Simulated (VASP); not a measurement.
# Lattice of MnAs across functionals and dispersion corrections, part 2 of 2

Which functional gives the lattice of MnAs as experiment finds it, and is a dearer one worth its cost? The start is a cell from a database of measured crystal structures.

VASP 6.6.1, plane waves and PAW; the level of theory is named at each step.

Still holding for the runs below: The magnetic order is the lowest of the few collinear ones that converged above; longer or canted patterns were not tried. The k-mesh is coarse for a metal.

So far. Step 8 (Relaxation with LDA): It ends with forces that vanish by symmetry and a pressure of 0.03 GPa. The volume lies -22.2 % from that of the database's start, which holds the thermal and zero-point expansion of its experiment. That is far more than a functional's usual error. The conventional cell has a = 3.311 and c = 5.557 Å. The moments are lost on the way, which shrinks a magnet's cell; a magnetic solution may have been missed.

The database entry behind the starting cell differs from later determinations by our own check (0.1 to 0.3 % short, probably kX units), so it need not match the best structure at ambient conditions.

### Step 10. Relaxation with PBE

This step: PBE, spin-polarised from a ferromagnetic start; plane waves and PAW (Mn_pv, As) (VASP 6.6.1).

PBE, the usual starting point, adds the gradient of the density.

INCAR reads:

```
SYSTEM = MnAs
PREC = Accurate
ENCUT = 520
EDIFF = 1E-06
NELM = 100
ISMEAR = -1
SIGMA = 0.05
LREAL = .FALSE.
ALGO = Normal
GGA = PE
NBANDS = 31
ISPIN = 2
MAGMOM = 4.01 4.01 -0.17 -0.17
LASPH = .TRUE.
LMAXMIX = 4
LORBIT = 11
LWAVE = .FALSE.
LCHARG = .FALSE.
KPAR = 8
IBRION = 2
NSW = 60
ISIF = 3
EDIFFG = -0.01
```

POSCAR reads:

```
MnAs
1.0
    3.7100000000      0.0000000000      0.0000000000
   -1.8550000000      3.2129542480      0.0000000000
    0.0000000000      0.0000000000      5.6910000000
Mn As
2 2
Direct
    0.0000000000      0.0000000000      0.0000000000
    0.0000000000      0.0000000000      0.5000000000
    0.3333333333      0.6666666667      0.2500000000
    0.6666666667      0.3333333333      0.7500000000
```

KPOINTS reads:

```
Automatic mesh
0
Gamma
8 8 5
0 0 0
```

Potentials, in the order of the species: Mn_pv and As (PBE family, release 64).

Started as:

```sh
$ mpirun -np 8 vasp_std
```

The job ended after 45 s (8 MPI ranks of Intel Xeon 6975P-C (Granite Rapids), shared host; peak memory 2.4 GiB).

The steps of the relaxation:

```
step  energy less that of the first step (eV)  largest force (eV/Å)  pressure (GPa)  volume (Å³)
   1                                   0.0000                0.0000           -3.40        67.84
   2                                  -0.0509                0.0000           -0.82        64.36
   3                                  -0.0527                0.0000            0.60        63.10
   4                                  -0.0536                0.0000           -0.04        63.60
   5                                  -0.0536                0.0000            0.06        63.51
   6                                  -0.0536                0.0000            0.00        63.57
```

```
conventional cell, symmetrised  before  after  change
                         a (Å)   3.710  3.652  -1.6 %
                         b (Å)   3.710  3.652  -1.6 %
                         c (Å)   5.691  5.503  -3.3 %
              volume (Å³/atom)   16.96  15.89  -6.3 %
```

The relaxed structure:

```xyz
4
Lattice="3.6523 0.0000 0.0000 -1.8261 3.1630 0.0000 0.0000 0.0000 5.5031" Properties=species:S:1:pos:R:3 pbc="T T T"
Mn    0.0000    0.0000    0.0000
Mn    0.0000    0.0000    2.7515
As    0.0000    2.1087    1.3758
As    1.8261    1.0543    4.1273
```

It ends at 15.89 Å³/atom, -6.3 % from the start, with 0.00 GPa left. The conventional cell has a = 3.652 and c = 5.503 Å. Against its usual tendency, PBE gives a cell smaller than the listed one. The largest moment is 2.87 μB.

### Step 11. Relaxation with r2SCAN

This step: r2SCAN, spin-polarised from a ferromagnetic start; plane waves and PAW (Mn_pv, As) (VASP 6.6.1).

r2SCAN adds the kinetic-energy density, costs more than a GGA and is run with LASPH.

Edit INCAR of step 10 so:

```diff
@@ -9,3 +9,4 @@
 ALGO = Normal
-GGA = PE
+METAGGA = R2SCAN
+LASPH = .TRUE.
 NBANDS = 31
@@ -13,3 +14,2 @@
 MAGMOM = 4.01 4.01 -0.17 -0.17
-LASPH = .TRUE.
 LMAXMIX = 4
```

POSCAR is that of step 10.

KPOINTS is that of step 10.

Started as:

```sh
$ mpirun -np 8 vasp_std
```

Run time: 3 min. Hardware: 8 MPI ranks; peak memory 2.5 GiB.

Relaxation path:

```
step  energy less that of the first step (eV)  largest force (eV/Å)  pressure (GPa)  volume (Å³)
   1                                   0.0000                0.0000            1.95        67.84
   2                                  -0.0108                0.0000           -0.16        69.88
   3                                  -0.0109                0.0000           -0.03        69.71
   4                                  -0.0109                0.0000           -0.05        69.74
   5                                  -0.0110                0.0000           -0.05        69.72
   6                                  -0.0111                0.0000           -0.05        69.70
   7                                  -0.0111                0.0000           -0.05        69.67
   8                                  -0.0111                0.0000           -0.05        69.69
```

```
conventional cell, symmetrised  before  after  change
                         a (Å)   3.710  3.754  +1.2 %
                         b (Å)   3.710  3.754  +1.2 %
                         c (Å)   5.691  5.709  +0.3 %
              volume (Å³/atom)   16.96  17.42  +2.7 %
```

The relaxed structure:

```xyz
4
Lattice="3.7543 0.0000 0.0000 -1.8771 3.2513 0.0000 0.0000 0.0000 5.7094" Properties=species:S:1:pos:R:3 pbc="T T T"
Mn    0.0000    0.0000    0.0000
Mn    0.0000    0.0000    2.8547
As    0.0000    2.1675    1.4274
As    1.8771    1.0838    4.2821
```

Spin moment in the PAW sphere by atom:

```
atom  spin moment in the PAW sphere (μB)
 Mn1                                3.78
 Mn2                                3.78
 As3                               -0.17
 As4                               -0.17
```

It ends at 17.42 Å³/atom, +2.7 % from the start, with -0.05 GPa left. The conventional cell has a = 3.754 and c = 5.709 Å. The largest moment is 3.78 μB.

### Step 12. Relaxation with PBE + D3(BJ)

This step: PBE with D3(BJ), spin-polarised from a ferromagnetic start; plane waves and PAW (Mn_pv, As) (VASP 6.6.1).

A dispersion term adds the long-range attraction that semilocal functionals lack. D3 with Becke-Johnson damping keeps a finite attraction at short range.

Edit INCAR of step 11 so:

```diff
@@ -9,4 +9,4 @@
 ALGO = Normal
-METAGGA = R2SCAN
-LASPH = .TRUE.
+GGA = PE
+IVDW = 12
 NBANDS = 31
@@ -14,2 +14,3 @@
 MAGMOM = 4.01 4.01 -0.17 -0.17
+LASPH = .TRUE.
 LMAXMIX = 4
```

POSCAR is that of step 11.

KPOINTS is that of step 11.

Started as:

```sh
$ mpirun -np 8 vasp_std
```

The job ended after 28 s (8 MPI ranks; peak memory 2.4 GiB).

It ends at 15.13 Å³/atom, -10.8 % from the start, with 0.00 GPa left. The conventional cell has a = 3.589 and c = 5.423 Å. The largest moment is 2.67 μB. Against plain PBE, the dispersion term moves a by -1.7 % and c by -1.4 %.

### Step 13. Relaxation with r2SCAN + rVV10

This step: r2SCAN with rVV10, spin-polarised from a ferromagnetic start; plane waves and PAW (Mn_pv, As) (VASP 6.6.1).

LUSE_VDW switches on a nonlocal correlation term for dispersion.

Edit INCAR of step 12 so:

```diff
@@ -9,4 +9,8 @@
 ALGO = Normal
-GGA = PE
-IVDW = 12
+METAGGA = R2SCAN
+LUSE_VDW = .TRUE.
+IVDW_NL = 2
+BPARAM = 11.95
+CPARAM = 0.0093
+LASPH = .TRUE.
 NBANDS = 31
@@ -14,3 +18,2 @@
 MAGMOM = 4.01 4.01 -0.17 -0.17
-LASPH = .TRUE.
 LMAXMIX = 4
```

POSCAR is that of step 12.

KPOINTS is that of step 12.

Started as:

```sh
$ mpirun -np 8 vasp_std
```

Elapsed: 4.9 min, on 8 MPI ranks; peak memory 3.5 GiB.

Spin moment in the PAW sphere by atom:

```
atom  spin moment in the PAW sphere (μB)
 Mn1                                3.74
 Mn2                                3.74
 As3                               -0.17
 As4                               -0.17
```

It ends at 17.17 Å³/atom, +1.3 % from the start, with -0.04 GPa left. The conventional cell has a = 3.737 and c = 5.680 Å. The largest moment is 3.74 μB. Against plain r2SCAN, the dispersion term moves a by -0.5 % and c by -0.5 %.

### Step 14. Relaxation with optB88-vdW

This step: optB88-vdW, spin-polarised from a ferromagnetic start; plane waves and PAW (Mn_pv, As) (VASP 6.6.1).

optB88-vdW pairs nonlocal correlation with a B88-type exchange refitted to the binding of molecular dimers.

Edit INCAR of step 13 so:

```diff
@@ -9,7 +9,7 @@
 ALGO = Normal
-METAGGA = R2SCAN
+GGA = BO
+AGGAC = 0
 LUSE_VDW = .TRUE.
-IVDW_NL = 2
-BPARAM = 11.95
-CPARAM = 0.0093
+PARAM1 = 0.1833333333
+PARAM2 = 0.22
 LASPH = .TRUE.
```

POSCAR is that of step 13.

KPOINTS is that of step 13.

Started as:

```sh
$ mpirun -np 8 vasp_std
```

It took 1.9 min on 8 MPI ranks; peak memory 4 GiB; 15 min of CPU time.

It ends at 15.79 Å³/atom, -6.9 % from the start, with 0.00 GPa left. The conventional cell has a = 3.640 and c = 5.506 Å. The largest moment is 2.75 μB.

### Step 15. Relaxation with vdW-DF-cx

This step: vdW-DF-cx, spin-polarised from a ferromagnetic start; plane waves and PAW (Mn_pv, As) (VASP 6.6.1).

vdW-DF-cx takes its exchange from the same plasmon model as its correlation.

Edit INCAR of step 14 so:

```diff
@@ -9,7 +9,5 @@
 ALGO = Normal
-GGA = BO
+GGA = CX
 AGGAC = 0
 LUSE_VDW = .TRUE.
-PARAM1 = 0.1833333333
-PARAM2 = 0.22
 LASPH = .TRUE.
```

POSCAR is that of step 14.

KPOINTS is that of step 14.

Started as:

```sh
$ mpirun -np 8 vasp_std
```

Elapsed: 3.9 min, on 8 MPI ranks; peak memory 4.1 GiB.

Spin moment in the PAW sphere by atom:

```
atom  spin moment in the PAW sphere (μB)
 Mn1                                2.52
 Mn2                                2.52
 As3                               -0.09
 As4                               -0.09
```

It ends at 14.99 Å³/atom, -11.6 % from the start, with 0.07 GPa left. The conventional cell has a = 3.588 and c = 5.379 Å. The largest moment is 2.52 μB.

### Step 16. The cells as a table

This step: relaxed cells at several levels; plane waves and PAW (VASP 6.6.1).

Derived from the runs above.

Lengths are those of the conventional cell; cost is the wall time of each run, as given at its step, times its ranks, without the set-up around it. Results by level, by row:

```
         level  volume (Å³/atom)  change from the start (%)  a (Å)  c (Å)  largest site moment (μB)  cost (core minutes)
           LDA             13.19                      -22.2  3.311  5.557                     0.002                 14.4
        PBEsol             14.77                      -12.9  3.572  5.346                      2.48                  5.6
           PBE             15.89                       -6.3  3.652  5.503                     2.871                    6
        r2SCAN             17.42                        2.7  3.754  5.709                     3.782                 24.1
  PBE + D3(BJ)             15.13                      -10.8  3.589  5.423                     2.673                 3.73
r2SCAN + rVV10             17.17                        1.3  3.737   5.68                     3.742                 39.2
    optB88-vdW             15.79                       -6.9   3.64  5.506                     2.747                 14.9
     vdW-DF-cx             14.99                      -11.6  3.588  5.379                     2.525                 31.5
```

### Step 17. Results

| Quantity | Value |
| --- | --- |
| volume, LDA | 13.19 Å³/atom |
| volume, PBEsol | 14.77 Å³/atom |
| volume, PBE | 15.89 Å³/atom |
| volume, r2SCAN | 17.42 Å³/atom |
| volume, PBE + D3(BJ) | 15.13 Å³/atom |
| volume, r2SCAN + rVV10 | 17.17 Å³/atom |
| volume, optB88-vdW | 15.79 Å³/atom |
| volume, vdW-DF-cx | 14.99 Å³/atom |

**Reading.** For MnAs the levels give volumes between 13.19 Å³/atom (LDA) and 17.42 Å³/atom (r2SCAN), a spread of 32.1 %, while the cost of the finished runs spans a factor of 11. Within 1 % of experiment on every length: r2SCAN and r2SCAN + rVV10. The nearest, r2SCAN + rVV10, took 1.6 times the core time of r2SCAN and lowers the largest miss from 0.89 to 0.45 %. Thermal and zero-point expansion, often some tenths of a per cent in length, bear on this order: with the measured lengths lowered by an assumed 0.4 % the nearest is still r2SCAN + rVV10. The costs hold the number of ionic steps as well as the price of the functional. r2SCAN and r2SCAN + rVV10 ended with a moment of the cell far from the others (7.3 and 7.3 against about 5.3 μB), so in another magnetic state, which bears on the volume. LDA ended without moments and the others with them, so the comparison mixes magnetic states. The closing table has room for seven levels; vdW-DF-cx stands in the table of levels alone. Adding D3(BJ) to PBE changes the volume by -4.8 % (a by -1.7 % and c by -1.4 %). Adding rVV10 to r2SCAN changes the volume by -1.4 % (a by -0.5 % and c by -0.5 %). Within 0.02 Å all end in space group P6_3/mmc; the runs can't lower the symmetry of the start. The k-sampling is coarse for a metal, so the Fermi level, moments, pressures and the shape of the cell carry errors. Only a few collinear orders were tried, on the cell as listed. The largest site moment differs between levels, from 0.00 μB (LDA) to 3.78 μB (r2SCAN); larger moments and larger volumes go together in magnets, so the two can't be judged apart. Each is a single relaxation on the plane waves of the start cell, so larger changes of volume carry a basis-set error that was not tested here.

Computed beside measured:

```
              quantity  measured              LDA          PBEsol             PBE          r2SCAN    PBE + D3(BJ)  r2SCAN + rVV10      optB88-vdW
lattice constant a (Å)   3.72132  3.311 (-11.0 %)  3.572 (-4.0 %)  3.652 (-1.9 %)  3.754 (+0.9 %)  3.589 (-3.6 %)  3.737 (+0.4 %)  3.640 (-2.2 %)
lattice constant c (Å)   5.70548   5.557 (-2.6 %)  5.346 (-6.3 %)  5.503 (-3.5 %)  5.709 (+0.1 %)  5.423 (-4.9 %)  5.680 (-0.5 %)  5.506 (-3.5 %)
```

Measured values from pmc:11337163 (2024).

Verdict: For the lattice constant a, of the levels listed nearest comes r2SCAN + rVV10 (+0.4 %) and farthest LDA (-11.0 %). For the lattice constant c, of the levels listed nearest comes r2SCAN (+0.1 %) and farthest PBEsol (-6.3 %). The order used is the lowest of the few tried and need not be that of the sample, so the match is not graded. Zero-point motion and thermal expansion (measured at up to 298 K) are not in the computed lattice constants.

[Lines on the potential files, build, host, timing and source positions are cut from VASP's logs without a mark.]

[Logs are printed without paths, hosts, clocks, repeated set-up lines and the standing remarks that a program may print on its own settings, such as how far it seeks lower states.]

[Hosts, paths, dates, database ids (printed as entryN), source tags and the programs' standing remarks are cut or masked in the printed files.]

[A measured line is paired with the nearest computed mode of its activity, which favours agreement.]

[In band tables of VASP the shares of atoms and orbitals are scaled to a sum of 1 inside the atoms' spheres.]
